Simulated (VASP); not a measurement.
# BePd (Fm-3m) in VASP: single point with PBEsol

Aim: the single point of BePd with PBEsol.

All numbers are computed with VASP 6.6.1; they aren't measurements. Logs are shortened: lines on timing, memory, paths and dates and some standing lists are left out, and cuts for length are marked.

**1. The cell of the first run**

The structure is cubic, space group Fm-3m (No. 225). Conventional cell: a = 4.465 Å, b = 4.465 Å, c = 4.465 Å, α = 90.00°, β = 90.00°, γ = 90.00°. Be (site symmetry m-3m) has 6 Pd at 2.23 Å within 3.0 Å. Pd (site symmetry m-3m) has 6 Be at 2.23 Å within 3.0 Å.

**2. Single point, PBEsol**

INCAR

```
PREC     = Accurate       # precision mode
ENCUT    = 520            # plane-wave cutoff, eV
EDIFF    = 1E-7           # SCF threshold, eV
ISMEAR   = 0              # smearing method
SIGMA    = 0.15           # smearing width, eV
LREAL    = F              # projectors in reciprocal space
LASPH    = T              # aspherical terms in the spheres
NELM     = 100            # most SCF steps
ALGO     = Normal         # electronic algorithm
ISIF     = 2              # what is computed and relaxed
LWAVE    = F              # write WAVECAR
LCHARG   = F              # write CHGCAR
GGA      = PS             # functional
NBANDS   = 13             # bands
```

KPOINTS

```
Automatic mesh
0
Gamma
  18 18 18
```

POSCAR

```
BePd
1.0
    2.9769061061      0.7442265265      0.7442265265
    0.7442265265      2.9769061061      0.7442265265
    0.7442265265      0.7442265265      2.9769061061
Be Pd
1 1
Direct
    0.0000000000      0.0000000000      0.0000000000
    0.5000000000      0.5000000000      0.5000000000
```

Potentials or basis: VASP PAW PBE potentials, release 64 (Be, Pd).

The run is started by

```console
$ cat potpaw_PBE.64/Be/POTCAR potpaw_PBE.64/Pd/POTCAR > POTCAR
$ mpirun -np 1 vasp_std > vasp.out
```

OUTCAR:

```text
PREC = Accurate
   ENCUT = 520
   EDIFF = 1E-7
   ISMEAR = 0
   LREAL = F
   LASPH = T
   NELM = 100
   ISIF = 2
   GGA = PS

 ion  position               nearest neighbor table
   1  0.000  0.000  0.000-   2 2.23   2 2.23   2 2.23   2 2.23   2 2.23   2 2.23
   2  0.500  0.500  0.500-   1 2.23   1 2.23   1 2.23   1 2.23   1 2.23   1 2.23

  LATTYP: Found a face centered cubic cell.
 ALAT       =     4.4653591591

  Lattice vectors:

 A1 = (   2.9769061061,   0.7442265265,   0.7442265265)
 A2 = (   0.7442265265,   2.9769061061,   0.7442265265)
 A3 = (   0.7442265265,   0.7442265265,   2.9769061061)

Analysis of symmetry for initial positions (statically):
=====================================================================
 Subroutine PRICEL returns:
 Original cell was already a primitive cell.

 Routine SETGRP: Setting up the symmetry group for a
 face centered cubic supercell.

 Subroutine GETGRP returns: Found 48 space group operations
 (whereof 48 operations were pure point group operations)
 out of a pool of 48 trial point group operations.

The static configuration has the point symmetry O_h .

Analysis of symmetry for dynamics (positions and initial velocities):
=====================================================================
 Subroutine PRICEL returns:
 Original cell was already a primitive cell.

 Routine SETGRP: Setting up the symmetry group for a
 face centered cubic supercell.

 Subroutine GETGRP returns: Found 48 space group operations
 (whereof 48 operations were pure point group operations)
 out of a pool of 48 trial point group operations.

The dynamic configuration has the point symmetry O_h .

 Subroutine INISYM returns: Found 48 space group operations
 (whereof 48 operations are pure point group operations),
 and found     1 'primitive' translations

----------------------------------------------------------------------------------------

                                     Primitive cell

  volume of cell :      22.2592

  direct lattice vectors                    reciprocal lattice vectors
     2.976906106  0.744226526  0.744226526     0.373243586 -0.074648717 -0.074648717
     0.744226526  2.976906106  0.744226526    -0.074648717  0.373243586 -0.074648717
     0.744226526  0.744226526  2.976906106    -0.074648717 -0.074648717  0.373243586

  length of vectors
     3.157485742  3.157485742  3.157485742     0.387886113  0.387886113  0.387886113
[... 89 lines left out ...]
   POTIM  = 0.5000    time-step for ionic-motion
   TEBEG  =    0.0;   TEEND  =   0.0 temperature during run
   PSTRESS=    0.0 pullay stress
   NELECT =      12.0000    total number of electrons
   NUPDOWN=      -1.0000    fix difference up-down
   EMIN   =  10.00;   EMAX   =-10.00  energy-range for DOS
   EFERMI =   0.00;   METHOD = LEGACY
   ISMEAR =     0;   SIGMA  =   0.15  broadening in eV -4-tet -1-fermi 0-gaus
   EFERMI_NEDOS =   21; number of points for ismear=-14 and -15
   IALGO  =     38    algorithm
   IMIX   =      4    mixing-type and parameters
     AMIX     =   0.40;   BMIX     =  1.00
     AMIX_MAG =   1.60;   BMIX_MAG =  1.00
  volume/ion in A,a.u.               =      11.13        75.11
  Fermi-wavevector in a.u.,A,eV,Ry     =   1.332393  2.517857 24.154012  1.775270
  Thomas-Fermi vector in A             =   2.461331
   LORBIT       =      0    0 simple, 1 ext, 2 COOP (PROOUT), +10 PAW based schemes
   GGA     = PS    functional components
   LHFCALC =     F    Hartree Fock is set to
   AEXX    =    0.0000 exact exchange contribution
   IVDW    =     0    specifies the selected vdW correction
   LEPSILON=     F    determine dielectric tensor
   LRPA    =     F    only Hartree local field effects (RPA)
 non-spin polarized calculation
 Gauss-broadening in eV      SIGMA  =   0.15
  energy-cutoff  :      520.00
  volume of cell :       22.26
 maximum number of plane-waves:       612
   NGX = 11   NGY = 11   NGZ = 11

 number of electron      11.9999998 magnetization

 Free energy of the ion-electron system (eV)
  ---------------------------------------------------
  ext. energy  EPLUGINS =         0.00000000
  ---------------------------------------------------
  free energy    TOTEN  =       -10.32162439 eV

  energy without entropy =      -10.31357775  energy(sigma->0) =      -10.31760107

 E-fermi :   9.7371     XC(G=0): -12.4514

 val. band max:        9.7318930777   @ k =  -0.4444   0.1667   0.0000
 cond. band min:       9.7398532914   @ k =  -0.3333   0.3889   0.1667
 fundamental gap:      0.0079602137
 Fermi energy:         9.7370701196

 k-point     1 :       0.0000    0.0000    0.0000
  band No.  band energies     occupation
      1       0.1502      2.00000
      2       5.5282      2.00000
      3       5.5282      2.00000
      4       5.5282      2.00000
      5       6.0440      2.00000
      6       6.0440      2.00000
      7      15.9071      0.00000
      8      15.9071      0.00000
      9      15.9071      0.00000
     10      22.1789      0.00000
     11      27.9358      0.00000
     12      27.9358      0.00000
     13      27.9358      0.00000
[... 354 lines left out ...]
  band No.  band energies     occupation
      1       1.4162      2.00000
      2       5.0703      2.00000
      3       5.1633      2.00000
      4       5.2021      2.00000
      5       6.1429      2.00000
      6       6.4430      2.00000
      7      13.9266      0.00000
      8      16.8032      0.00000
      9      18.1426      0.00000
     10      21.5381      0.00000
     11      24.6171      0.00000
     12      25.1578      0.00000
     13      27.9108      0.00000

 [... further k-points ...]

------------------------ aborting loop because EDIFF is reached ----------------------------------------

  FORCE on cell =-STRESS in cart. coord.  units (eV):
  Direction    XX          YY          ZZ          XY          YZ          ZX
  --------------------------------------------------------------------------------------
  -------------------------------------------------------------------------------------
  Total        1.7554803      1.7554803      1.7554803     -0.0000000     -0.0000000     -0.0000000
  in kB      126.3564275    126.3564275    126.3564275     -0.0000000     -0.0000000     -0.0000000
  external PRESSURE =     126.3564275 kB  Pullay stress =       0.0000000 kB

 VOLUME and BASIS-vectors are now :
 -----------------------------------------------------------------------------
  energy-cutoff  :      520.00
  volume of cell :       22.26
      direct lattice vectors                 reciprocal lattice vectors
     2.976906106  0.744226526  0.744226526     0.373243586 -0.074648717 -0.074648717
     0.744226526  2.976906106  0.744226526    -0.074648717  0.373243586 -0.074648717
     0.744226526  0.744226526  2.976906106    -0.074648717 -0.074648717  0.373243586

 POSITION                                       TOTAL-FORCE (eV/Angst)
 -----------------------------------------------------------------------------------
      0.00000      0.00000      0.00000         0.000000      0.000000     -0.000000
      2.23268      2.23268      2.23268        -0.000000     -0.000000      0.000000
 -----------------------------------------------------------------------------------
    total drift:                                0.000000      0.000000     -0.000000

  FREE ENERGIE OF THE ION-ELECTRON SYSTEM (eV)
  ---------------------------------------------------
  free  energy   TOTEN  =       -10.3216243857 eV

  energy  without entropy=      -10.3135777461  energy(sigma->0) =      -10.31760107
```

OSZICAR:

```text
N       E                     dE             d eps       ncg     rms          rms(c)
DAV:   1     0.483506624600E+02    0.48351E+02   -0.63069E+03  5094   0.874E+02
DAV:   2    -0.101449486944E+02   -0.58496E+02   -0.54687E+02  5915   0.187E+02
DAV:   3    -0.111568229598E+02   -0.10119E+01   -0.10096E+01  6385   0.252E+01
DAV:   4    -0.111628709972E+02   -0.60480E-02   -0.60474E-02  6037   0.220E+00
DAV:   5    -0.111629929663E+02   -0.12197E-03   -0.12197E-03  6380   0.308E-01    0.102E+01
DAV:   6    -0.104009246324E+02    0.76207E+00   -0.54211E+00  5725   0.184E+01    0.237E+00
DAV:   7    -0.103363185508E+02    0.64606E-01   -0.27125E-01  5415   0.489E+00    0.161E+00
DAV:   8    -0.103224810863E+02    0.13837E-01   -0.36554E-03  6570   0.502E-01    0.402E-01
DAV:   9    -0.103216274330E+02    0.85365E-03   -0.11437E-03  7263   0.216E-01    0.415E-02
DAV:  10    -0.103216279901E+02   -0.55712E-06   -0.21971E-05  5985   0.462E-02    0.209E-02
DAV:  11    -0.103216246929E+02    0.32972E-05   -0.23709E-06  6260   0.996E-03    0.225E-03
DAV:  12    -0.103216243824E+02    0.31048E-06   -0.92262E-08  3930   0.201E-03    0.900E-04
DAV:  13    -0.103216243857E+02   -0.33078E-08   -0.73760E-09  2995   0.788E-04
   1 F= -.10321624E+02 E0= -.10317601E+02  d E =-.804664E-02
```

stdout:

```text
POSCAR found type information on POSCAR BePd
 POSCAR found :  2 types and       2 ions
 scaLAPACK will be used
 -----------------------------------------------------------------------------
|                                                                             |
|                                                                             |
|     You enforced a specific xc type in the INCAR file but a different       |
|     I HOPE YOU KNOW WHAT YOU ARE DOING!                                     |
|                                                                             |
 -----------------------------------------------------------------------------

 LDA part: xc-table for (Slater+PW92), standard interpolation
 POSCAR, INCAR and KPOINTS ok, starting setup
 FFT: planning ... GRIDC
 FFT: planning ... GRID_SOFT
 FFT: planning ... GRID
 WAVECAR not read
 entering main loop
```

Run time: 53 s. Hardware: 1 thread of Intel Xeon 8259CL, shared host; peak memory 0.18 GiB.

Results:

- Free energy: -10.3216 eV
- Pressure: 12.6 GPa
- Band gap on the k mesh: zero (bands 6 and 7 overlap by 0.53 eV)

Caveat: the cell stands under pressure; the PAW data sets were made with another functional, which shifts forces and pressure a little.
